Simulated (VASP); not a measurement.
# K3Cd (Fm-3m) in VASP: further runs

K3Cd is run at these levels: PBEsol; tasks: single point.

Everything below comes from runs of VASP 6.6.1. Logs are shortened: lines on timing, memory, paths and dates and some standing lists are left out, and cuts for length are marked.

## 1. The cell of the first run

Symmetry: Fm-3m, No. 225, cubic system. The conventional cell has a = 9.221 Å, b = 9.221 Å, c = 9.221 Å, α = 90.00°, β = 90.00°, γ = 90.00°. Within 5.2 Å of K (site symmetry -43m) lie 10 K at 3.99 to 4.61 Å and 4 Cd at 3.99 Å. K (site symmetry m-3m) has 8 K at 3.99 Å and 6 Cd at 4.61 Å within 5.2 Å. Cd (site symmetry m-3m) has 14 K at 3.99 to 4.61 Å within 5.2 Å.

## 2. Single point, PBEsol

The input, INCAR:

```
ALGO = Normal ; EDIFF = 1E-6
ENCUT = 500 ; GGA = PS
GGA_COMPAT = False ; ISIF = 2
ISMEAR = -1 ; LASPH = True
LCHARG = False ; LREAL = False
LWAVE = False ; NBANDS = 28
NELM = 120 ; PREC = Accurate
SIGMA = 0.1
```

The input, KPOINTS:

```
k-points
0
Gamma
  5 5 5
```

The input, POSCAR:

```
K3Cd
1.0
    0.0000000000      4.6103400000      4.6103400000
    4.6103400000      0.0000000000      4.6103400000
    4.6103400000      4.6103400000      0.0000000000
K Cd
3 1
Direct
    0.2500000000      0.2500000000      0.2500000000
    0.7500000000      0.7500000000      0.7500000000
    0.5000000000      0.5000000000      0.5000000000
    0.0000000000      0.0000000000      0.0000000000
```

Potentials or basis: VASP PAW PBE potentials, release 64 (K_sv, Cd).

Launch:

```console
$ cat potpaw_PBE.64/K_sv/POTCAR potpaw_PBE.64/Cd/POTCAR > POTCAR
$ mpirun -np 1 vasp_std > vasp.out
```

OUTCAR:

```text
EDIFF = 1E-6
   ENCUT = 500
   GGA = PS
   ISIF = 2
   ISMEAR = -1
   LASPH = True
   LREAL = False
   NELM = 120
   PREC = Accurate

 ion  position               nearest neighbor table
   1  0.250  0.250  0.250-
   2  0.750  0.750  0.750-
   3  0.500  0.500  0.500-
   4  0.000  0.000  0.000-

  LATTYP: Found a face centered cubic cell.
 ALAT       =     9.2206800000

  Lattice vectors:

 A1 = (   0.0000000000,   4.6103400000,   4.6103400000)
 A2 = (   4.6103400000,   0.0000000000,   4.6103400000)
 A3 = (   4.6103400000,   4.6103400000,   0.0000000000)

Analysis of symmetry for initial positions (statically):
=====================================================================
 Subroutine PRICEL returns:
 Original cell was already a primitive cell.

 Routine SETGRP: Setting up the symmetry group for a
 face centered cubic supercell.

 Subroutine GETGRP returns: Found 48 space group operations
 (whereof 48 operations were pure point group operations)
 out of a pool of 48 trial point group operations.

The static configuration has the point symmetry O_h .

Analysis of symmetry for dynamics (positions and initial velocities):
=====================================================================
 Subroutine PRICEL returns:
 Original cell was already a primitive cell.

 Routine SETGRP: Setting up the symmetry group for a
 face centered cubic supercell.

 Subroutine GETGRP returns: Found 48 space group operations
 (whereof 48 operations were pure point group operations)
 out of a pool of 48 trial point group operations.

The dynamic configuration has the point symmetry O_h .

 Subroutine INISYM returns: Found 48 space group operations
 (whereof 48 operations are pure point group operations),
 and found     1 'primitive' translations

----------------------------------------------------------------------------------------

                                     Primitive cell

  volume of cell :     195.9877

  direct lattice vectors                    reciprocal lattice vectors
     0.000000000  4.610340000  4.610340000    -0.108451871  0.108451871  0.108451871
[... 67 lines left out ...]
   ISTART =      0    job   : 0-new  1-cont  2-samecut
   ICHARG =      2    charge: 1-file 2-atom 10-const
   ISPIN  =      1    spin polarized calculation?
   LNONCOLLINEAR =      F non collinear calculations
   LSORBIT =      F    spin-orbit coupling
   LASPH  =      T    aspherical Exc in radial PAW
   ENCUT  =  500.0 eV  36.75 Ry    6.06 a.u.  11.89 11.89 11.89*2*pi/ulx,y,z
   NELM   =    120;   NELMIN=  2; NELMDL= -5     # of ELM steps
   EDIFF  = 0.1E-05   stopping-criterion for ELM
   LREAL  =      F    real-space projection
   EDIFFG = 0.1E-04   stopping-criterion for IOM
   NSW    =      0    number of steps for IOM
   IBRION =     -1    ionic relax: 0-MD 1-quasi-New 2-CG
   NFREE  =      0    steps in history (QN), initial steepest desc. (CG)
   ISIF   =      2    stress and relaxation
   ISYM   =      2    0-nonsym 1-usesym 2-fastsym
   POTIM  = 0.5000    time-step for ionic-motion
   TEBEG  =    0.0;   TEEND  =   0.0 temperature during run
   PSTRESS=    0.0 pullay stress
   NELECT =      39.0000    total number of electrons
   NUPDOWN=      -1.0000    fix difference up-down
   EMIN   =  10.00;   EMAX   =-10.00  energy-range for DOS
   EFERMI =   0.00;   METHOD = LEGACY
   ISMEAR =    -1;   SIGMA  =   0.10  broadening in eV -4-tet -1-fermi 0-gaus
   EFERMI_NEDOS =   21; number of points for ismear=-14 and -15
   IALGO  =     38    algorithm
   IMIX   =      4    mixing-type and parameters
     AMIX     =   0.40;   BMIX     =  1.00
     AMIX_MAG =   1.60;   BMIX_MAG =  1.00
  volume/ion in A,a.u.               =      49.00       330.65
  Fermi-wavevector in a.u.,A,eV,Ry     =   0.955770  1.806143 12.428873  0.913496
  Thomas-Fermi vector in A             =   2.084638
   LORBIT       =      0    0 simple, 1 ext, 2 COOP (PROOUT), +10 PAW based schemes
   GGA     = PS    functional components
   LHFCALC =     F    Hartree Fock is set to
   AEXX    =    0.0000 exact exchange contribution
   IVDW    =     0    specifies the selected vdW correction
   LEPSILON=     F    determine dielectric tensor
   LRPA    =     F    only Hartree local field effects (RPA)
 non-spin polarized calculation
  energy-cutoff  :      500.00
  volume of cell :      195.99
 maximum number of plane-waves:      5003
   NGX = 23   NGY = 23   NGZ = 23

 number of electron      39.0000007 magnetization

 Free energy of the ion-electron system (eV)
  ---------------------------------------------------
  ext. energy  EPLUGINS =         0.00000000
  ---------------------------------------------------
  free energy    TOTEN  =        -4.35548406 eV

  energy without entropy =       -4.27232444  energy(sigma->0) =       -4.31390425

 E-fermi :   0.4703     XC(G=0):  -6.9380

 val. band max:        0.3713535186   @ k =  -0.4000   0.2000   0.0000
 cond. band min:       0.5456867061   @ k =  -0.4000   0.4000   0.2000
 fundamental gap:      0.1743331875
 Fermi energy:         0.4703152988

 k-point     1 :       0.0000    0.0000    0.0000
  band No.  band energies     occupation
      1     -31.5748      2.00000
      2     -31.1783      2.00000
      3     -31.1736      2.00000
      4     -15.1397      2.00000
      5     -15.1397      2.00000
      6     -15.1397      2.00000
[... 299 lines left out ...]
     27       4.0054      0.00000
     28       4.3440      0.00000

------------------------ aborting loop because EDIFF is reached ----------------------------------------

  FORCE on cell =-STRESS in cart. coord.  units (eV):
  Direction    XX          YY          ZZ          XY          YZ          ZX
  --------------------------------------------------------------------------------------
  -------------------------------------------------------------------------------------
  Total       -0.1789429     -0.1789429     -0.1789429      0.0000000      0.0000000      0.0000000
  in kB       -1.4628379     -1.4628379     -1.4628379      0.0000000      0.0000000      0.0000000
  external PRESSURE =      -1.4628379 kB  Pullay stress =       0.0000000 kB

 VOLUME and BASIS-vectors are now :
 -----------------------------------------------------------------------------
  energy-cutoff  :      500.00
  volume of cell :      195.99
      direct lattice vectors                 reciprocal lattice vectors
     0.000000000  4.610340000  4.610340000    -0.108451871  0.108451871  0.108451871
     4.610340000  0.000000000  4.610340000     0.108451871 -0.108451871  0.108451871
     4.610340000  4.610340000  0.000000000     0.108451871  0.108451871 -0.108451871

 POSITION                                       TOTAL-FORCE (eV/Angst)
 -----------------------------------------------------------------------------------
      2.30517      2.30517      2.30517         0.000000      0.000000      0.000000
      6.91551      6.91551      6.91551        -0.000000     -0.000000     -0.000000
      4.61034      4.61034      4.61034        -0.000000     -0.000000     -0.000000
      0.00000      0.00000      0.00000        -0.000000     -0.000000     -0.000000
 -----------------------------------------------------------------------------------
    total drift:                               -0.000000     -0.000000     -0.000000

  FREE ENERGIE OF THE ION-ELECTRON SYSTEM (eV)
  ---------------------------------------------------
  free  energy   TOTEN  =        -4.3554840580 eV

  energy  without entropy=       -4.2723244392  energy(sigma->0) =       -4.31390425
```

OSZICAR:

```text
N       E                     dE             d eps       ncg     rms          rms(c)
DAV:   1     0.272087526055E+03    0.27209E+03   -0.17072E+04   560   0.114E+03
DAV:   2     0.151523214151E+02   -0.25694E+03   -0.25233E+03   596   0.338E+02
DAV:   3    -0.353453126975E+01   -0.18687E+02   -0.18552E+02   880   0.736E+01
DAV:   4    -0.437963245260E+01   -0.84510E+00   -0.84291E+00   804   0.124E+01
DAV:   5    -0.441629712344E+01   -0.36665E-01   -0.36658E-01   824   0.208E+00    0.425E+00
DAV:   6    -0.436582627695E+01    0.50471E-01   -0.13574E-01   640   0.225E+00    0.273E+00
DAV:   7    -0.435532393341E+01    0.10502E-01   -0.44308E-02   844   0.109E+00    0.106E+00
DAV:   8    -0.435541981722E+01   -0.95884E-04   -0.70954E-03   732   0.407E-01    0.139E-01
DAV:   9    -0.435543690537E+01   -0.17088E-04   -0.70833E-04   700   0.134E-01    0.560E-02
DAV:  10    -0.435549196468E+01   -0.55059E-04   -0.15015E-04   748   0.741E-02    0.309E-02
DAV:  11    -0.435548504001E+01    0.69247E-05   -0.17433E-05   700   0.259E-02    0.142E-02
DAV:  12    -0.435548405795E+01    0.98206E-06   -0.21114E-06   668   0.706E-03
   1 F= -.43554841E+01 E0= -.43139042E+01  d E =-.831596E-01
```

stdout:

```text
POSCAR found type information on POSCAR K Cd
 POSCAR found :  2 types and       4 ions
 scaLAPACK will be used
 -----------------------------------------------------------------------------
|                                                                             |
|                                                                             |
|     You enforced a specific xc type in the INCAR file but a different       |
|     I HOPE YOU KNOW WHAT YOU ARE DOING!                                     |
|                                                                             |
 -----------------------------------------------------------------------------

 LDA part: xc-table for (Slater+PW92), standard interpolation
 POSCAR, INCAR and KPOINTS ok, starting setup
 FFT: planning ... GRIDC
 FFT: planning ... GRID_SOFT
 FFT: planning ... GRID
 WAVECAR not read
 entering main loop
```

It took 80 s on 1 thread of Intel Xeon (Emerald Rapids), shared host; peak memory 0.32 GiB.

Results:

* Free energy: -4.3555 eV
* Pressure: -0.1 GPa
* Band gap on the k mesh: zero (an odd number of electrons rules out a gap without spin polarisation)

Caveat: the PAW data sets were made with another functional, which shifts forces and pressure a little.

[end of part 1 of 2]

The gap in the log of VASP goes by the Fermi energy; the results here count the filled bands.